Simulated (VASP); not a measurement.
# Li2Pd (P6/mmm) in VASP: further runs

Runs on Li2Pd. Level: r2SCAN. Tasks: single point.

Everything below comes from runs of VASP 6.6.1. Logs are shortened: lines on timing, memory, paths and dates and some standing lists are left out, and cuts for length are marked.

## 1. Starting point

The structure is hexagonal, space group P6/mmm (No. 191). The conventional cell has a = 4.150 Å, b = 4.150 Å, c = 2.678 Å, α = 90.00°, β = 90.00°, γ = 120.00°. Li (site symmetry -6m2) is surrounded by 5 Li at 2.40 to 2.68 Å and 6 Pd at 2.74 Å. Pd (site symmetry 6/mmm) has 2 Pd at 2.68 Å and 12 Li at 2.74 Å as nearest neighbours.

## 2. Single point, r2SCAN

The input, POSCAR:

```
Li2Pd
1.0
    4.1504268511      0.0000000000      0.0000000000
   -2.0752134255      3.5943758222      0.0000000000
    0.0000000000      0.0000000000      2.6778215875
Li Pd
2 1
Direct
    0.3333333333      0.6666666667      0.5000000000
    0.6666666667      0.3333333333      0.5000000000
    0.0000000000      0.0000000000      0.0000000000
```

The input, INCAR.step1:

```
ALGO = Normal ; EDIFF = 1E-4
ENCUT = 520 ; GGA = PE
ISMEAR = -1 ; LASPH = T
LCHARG = F ; LREAL = F
LWAVE = T ; NBANDS = 15
NELM = 100 ; PREC = Accurate
SIGMA = 0.15
```

The input, INCAR.step2:

```
ALGO = Normal ; EDIFF = 1E-6
ENCUT = 520 ; ISIF = 2
ISMEAR = -1 ; ISTART = 1
LASPH = T ; LCHARG = F
LMIXTAU = T ; LREAL = F
LWAVE = F ; METAGGA = R2SCAN
NBANDS = 15 ; NELM = 100
PREC = Accurate ; SIGMA = 0.15
```

The input, KPOINTS:

```
k-points
0
Gamma
  6 6 8
```

Potentials or basis: VASP PAW PBE potentials, release 64 (Li_sv, Pd).

The run is started by

```
cat potpaw_PBE.64/Li_sv/POTCAR potpaw_PBE.64/Pd/POTCAR > POTCAR
cp INCAR.step1 INCAR
mpirun -np 1 vasp_std > vasp.out
cp INCAR.step2 INCAR
mpirun -np 1 vasp_std > vasp.out
```

OUTCAR:

```text
EDIFF = 1E-6
   ENCUT = 520
   ISIF = 2
   ISMEAR = -1
   ISTART = 1
   LASPH = T
   LREAL = F
   METAGGA = R2SCAN
   NELM = 100
   PREC = Accurate

 ion  position               nearest neighbor table
   1  0.333  0.667  0.500-   2 2.40   2 2.40   2 2.40   3 2.74   3 2.74   3 2.74   3 2.74   3 2.74
                             3 2.74
   2  0.667  0.333  0.500-   1 2.40   1 2.40   1 2.40   3 2.74   3 2.74   3 2.74   3 2.74   3 2.74
                             3 2.74
   3  0.000  0.000  0.000-   1 2.74   2 2.74   1 2.74   2 2.74   2 2.74   2 2.74   1 2.74   1 2.74
                             2 2.74   2 2.74   1 2.74   1 2.74

  LATTYP: Found a hexagonal cell.
 ALAT       =     4.1504268511
 C/A-ratio  =     0.6451918522

  Lattice vectors:

 A1 = (   4.1504268511,   0.0000000000,   0.0000000000)
 A2 = (  -2.0752134255,   3.5943758222,   0.0000000000)
 A3 = (   0.0000000000,   0.0000000000,   2.6778215875)

Analysis of symmetry for initial positions (statically):
=====================================================================
 Subroutine PRICEL returns:
 Original cell was already a primitive cell.

 Routine SETGRP: Setting up the symmetry group for a
 hexagonal supercell.

 Subroutine GETGRP returns: Found 24 space group operations
 (whereof 24 operations were pure point group operations)
 out of a pool of 24 trial point group operations.

The static configuration has the point symmetry D_6h.

Analysis of symmetry for dynamics (positions and initial velocities):
=====================================================================
 Subroutine PRICEL returns:
 Original cell was already a primitive cell.

 Routine SETGRP: Setting up the symmetry group for a
 hexagonal supercell.

 Subroutine GETGRP returns: Found 24 space group operations
 (whereof 24 operations were pure point group operations)
 out of a pool of 24 trial point group operations.

The dynamic configuration has the point symmetry D_6h.

 Subroutine INISYM returns: Found 24 space group operations
 (whereof 24 operations are pure point group operations),
 and found     1 'primitive' translations

----------------------------------------------------------------------------------------

                                     Primitive cell

  volume of cell :      39.9483

  direct lattice vectors                    reciprocal lattice vectors
     4.150426851  0.000000000  0.000000000     0.240939073  0.139106211  0.000000000
[... 99 lines left out ...]
   NELECT =      16.0000    total number of electrons
   NUPDOWN=      -1.0000    fix difference up-down
   EMIN   =  10.00;   EMAX   =-10.00  energy-range for DOS
   EFERMI =   0.00;   METHOD = LEGACY
   ISMEAR =    -1;   SIGMA  =   0.15  broadening in eV -4-tet -1-fermi 0-gaus
   EFERMI_NEDOS =   21; number of points for ismear=-14 and -15
   IALGO  =     38    algorithm
   IMIX   =      4    mixing-type and parameters
     AMIX     =   0.40;   BMIX     =  1.00
     AMIX_MAG =   1.60;   BMIX_MAG =  1.00
  volume/ion in A,a.u.               =      13.32        89.86
  Fermi-wavevector in a.u.,A,eV,Ry     =   1.206745  2.280418 19.813262  1.456234
  Thomas-Fermi vector in A             =   2.342403
   LORBIT       =      0    0 simple, 1 ext, 2 COOP (PROOUT), +10 PAW based schemes
   METAGGA = R2SCAN    functional components
   LHFCALC =     F    Hartree Fock is set to
   AEXX    =    0.0000 exact exchange contribution
   IVDW    =     0    specifies the selected vdW correction
   LEPSILON=     F    determine dielectric tensor
   LRPA    =     F    only Hartree local field effects (RPA)
 non-spin polarized calculation
  energy-cutoff  :      520.00
  volume of cell :       39.95
 maximum number of plane-waves:      1102
 NGX is ok and might be reduce to    32
   NGX = 15   NGY = 15   NGZ =  9

 number of electron      15.9999996 magnetization

 Free energy of the ion-electron system (eV)
  ---------------------------------------------------
  ext. energy  EPLUGINS =         0.00000000
  ---------------------------------------------------
  free energy    TOTEN  =       -28.80613530 eV

  energy without entropy =      -28.75226711  energy(sigma->0) =      -28.77920120

 E-fermi :   4.8132     XC(G=0): -10.7777

 val. band max:        4.7922075121   @ k =   0.5000   0.0000   0.3750
 cond. band min:       4.8490314480   @ k =   0.5000   0.0000   0.2500
 fundamental gap:      0.0568239359
 Fermi energy:         4.8132347319

 k-point     1 :       0.0000    0.0000    0.0000
  band No.  band energies     occupation
      1     -42.6431      2.00000
      2     -42.5328      2.00000
      3      -0.6597      2.00000
      4       0.9264      2.00000
      5       1.6435      2.00000
      6       1.6436      2.00000
      7       3.7546      1.99828
      8       3.7546      1.99828
      9       9.3774      0.00000
     10       9.3775      0.00000
     11      11.1640      0.00000
     12      11.1643      0.00000
     13      15.1657      0.00000
     14      16.4716      0.00000
[... 401 lines left out ...]
      2     -42.5355      2.00000
      3       1.3060      2.00000
      4       1.4795      2.00000
      5       1.9283      2.00000
      6       2.7574      2.00000
      7       2.7648      2.00000
      8       4.2683      1.94847
      9       7.0455      0.00000
     10      10.6290      0.00000
     11      10.7750      0.00000
     12      13.3636      0.00000
     13      14.3108      0.00000
     14      15.7018      0.00000
     15      17.7437      0.00000

 [... further k-points ...]

------------------------ aborting loop because EDIFF is reached ----------------------------------------

  FORCE on cell =-STRESS in cart. coord.  units (eV):
  Direction    XX          YY          ZZ          XY          YZ          ZX
  --------------------------------------------------------------------------------------
  -------------------------------------------------------------------------------------
  Total        0.3744817      0.3744818      0.6926051      0.0000000     -0.0000000      0.0000000
  in kB       15.0190775     15.0190836     27.7778347      0.0000000     -0.0000000      0.0000000
  external PRESSURE =      19.2719986 kB  Pullay stress =       0.0000000 kB

 VOLUME and BASIS-vectors are now :
 -----------------------------------------------------------------------------
  energy-cutoff  :      520.00
  volume of cell :       39.95
      direct lattice vectors                 reciprocal lattice vectors
     4.150426851  0.000000000  0.000000000     0.240939073  0.139106211  0.000000000
    -2.075213425  3.594375822  0.000000000     0.000000000  0.278212421  0.000000000
     0.000000000  0.000000000  2.677821587     0.000000000  0.000000000  0.373437874

 POSITION                                       TOTAL-FORCE (eV/Angst)
 -----------------------------------------------------------------------------------
     -0.00000      2.39625      1.33891         0.000000     -0.000000     -0.000000
      2.07521      1.19813      1.33891        -0.000000      0.000000      0.000000
      0.00000      0.00000      0.00000        -0.000000      0.000000      0.000000
 -----------------------------------------------------------------------------------
    total drift:                                0.000000     -0.000000     -0.000000

  FREE ENERGIE OF THE ION-ELECTRON SYSTEM (eV)
  ---------------------------------------------------
  free  energy   TOTEN  =       -28.8061352967 eV

  energy  without entropy=      -28.7522671070  energy(sigma->0) =      -28.77920120
```

OUTCAR.step1:

```text
EDIFF = 1E-4
   ENCUT = 520
   GGA = PE
   ISMEAR = -1
   LASPH = T
[... 661 lines left out ...]
     -0.00000      2.39625      1.33891        -0.000000     -0.000000      0.000000
      2.07521      1.19813      1.33891         0.000000      0.000000      0.000000
      0.00000      0.00000      0.00000         0.000000      0.000000      0.000000
 -----------------------------------------------------------------------------------
    total drift:                                0.000000     -0.000000     -0.000000

  FREE ENERGIE OF THE ION-ELECTRON SYSTEM (eV)
  ---------------------------------------------------
  free  energy   TOTEN  =       -10.1679730875 eV

  energy  without entropy=      -10.1108834466  energy(sigma->0) =      -10.13942827
```

It took 26 s on 1 thread of Intel Xeon 6975P-C (Granite Rapids), shared host; peak memory 0.16 GiB.

Results:

```yaml
Free_energy: -28.8061 eV
Band_gap_on_the_k_mesh: none (metal or under the smearing width)
```

Levels at points of the mesh, in eV from the Fermi level:
```
           k point  band 4  band 5  band 6  band 7  band 8  band 9  band 10  band 11  band 12  band 13
(0.00, 0.00, 0.00)   -3.89   -3.17   -3.17   -1.06   -1.06    4.56     4.56     6.35     6.35    10.35
(0.50, 0.00, 0.00)   -3.54   -2.31   -1.87   -1.68   -1.16   -1.08     1.00     8.04    13.56    13.96
(0.00, 0.00, 0.50)   -3.42   -3.42   -2.25   -2.25    1.01    2.08     7.57     7.57     8.41    11.48
(0.50, 0.00, 0.50)   -3.63   -2.74   -1.85   -1.10    0.78    1.57     4.36     7.84     7.89     8.10
```

Caveat: the cutoff is under 1.25 times the usual one of these potentials, so pressure, stress and relaxed cells hold a basis-set (Pulay) error; the PAW data sets were made with another functional, which shifts forces and pressure a little.

## 3. Single point, r2SCAN

This run uses another cell than the first one, of 13.67 Å³/atom, 1.026 times its volume.

The input, POSCAR:

```
Li2Pd
1.0
    4.1865193309      0.0000000000      0.0000000000
   -2.0932596655      3.6256328330      0.0000000000
    0.0000000000      0.0000000000      2.7011081614
Li Pd
2 1
Direct
    0.3333333333      0.6666666667      0.5000000000
    0.6666666667      0.3333333333      0.5000000000
    0.0000000000      0.0000000000      0.0000000000
```

The input, INCAR.step1:

```
PREC     = Accurate       # precision mode
ENCUT    = 520            # plane-wave cutoff, eV
ISMEAR   = -1             # smearing method
SIGMA    = 0.15           # smearing width, eV
LREAL    = False          # projectors in reciprocal space
LASPH    = True           # aspherical terms in the spheres
NELM     = 80             # most SCF steps
NBANDS   = 15             # bands
GGA      = PE             # functional
ALGO     = Normal         # electronic algorithm
EDIFF    = 1E-4           # SCF threshold, eV
LWAVE    = True           # write WAVECAR
LCHARG   = False          # write CHGCAR
```

The input, INCAR.step2:

```
PREC     = Accurate       # precision mode
ENCUT    = 520            # plane-wave cutoff, eV
EDIFF    = 1E-6           # SCF threshold, eV
ISMEAR   = -1             # smearing method
SIGMA    = 0.15           # smearing width, eV
LREAL    = False          # projectors in reciprocal space
LASPH    = True           # aspherical terms in the spheres
NELM     = 80             # most SCF steps
ALGO     = Normal         # electronic algorithm
ISIF     = 2              # what is computed and relaxed
LWAVE    = False          # write WAVECAR
LCHARG   = False          # write CHGCAR
METAGGA  = R2SCAN         # meta-GGA
LMIXTAU  = True         
NBANDS   = 15             # bands
ISTART   = 1
```

The input, KPOINTS:

```
regular mesh
0
Gamma
  6 6 8
```

Potentials or basis: VASP PAW PBE potentials, release 64 (Li_sv, Pd).

The run is started by

```
cat potpaw_PBE.64/Li_sv/POTCAR potpaw_PBE.64/Pd/POTCAR > POTCAR
cp INCAR.step1 INCAR
mpirun -np 1 vasp_std > vasp.out
cp INCAR.step2 INCAR
mpirun -np 1 vasp_std > vasp.out
```

Wall time 30 s (1 thread of Intel Xeon 6975P-C (Granite Rapids), shared host); peak memory 0.16 GiB.

The run converged. Its results:

| Item | Value |
| --- | --- |
| Free energy | -28.8149 eV |
| Band gap on the k mesh | none (metal or under the smearing width) |

Levels at points of the mesh, in eV from the Fermi level:
| k point | band 5 | band 6 | band 7 | band 8 | band 9 | band 10 | band 11 | band 12 |
| --- | --- | --- | --- | --- | --- | --- | --- | --- |
| (0.00, 0.00, 0.00) | -3.07 | -3.07 | -1.05 | -1.05 | 4.51 | 4.51 | 6.24 | 6.24 |
| (0.50, 0.00, 0.00) | -2.25 | -1.83 | -1.67 | -1.14 | -1.07 | 1.02 | 7.84 | 13.39 |
| (0.00, 0.00, 0.50) | -3.31 | -2.19 | -2.19 | 0.97 | 2.01 | 7.50 | 7.50 | 8.32 |
| (0.50, 0.00, 0.50) | -2.66 | -1.81 | -1.09 | 0.81 | 1.55 | 4.25 | 7.69 | 7.74 |

Caveat: the cutoff is under 1.25 times the usual one of these potentials, so pressure, stress and relaxed cells hold a basis-set (Pulay) error; the PAW data sets were made with another functional, which shifts forces and pressure a little.
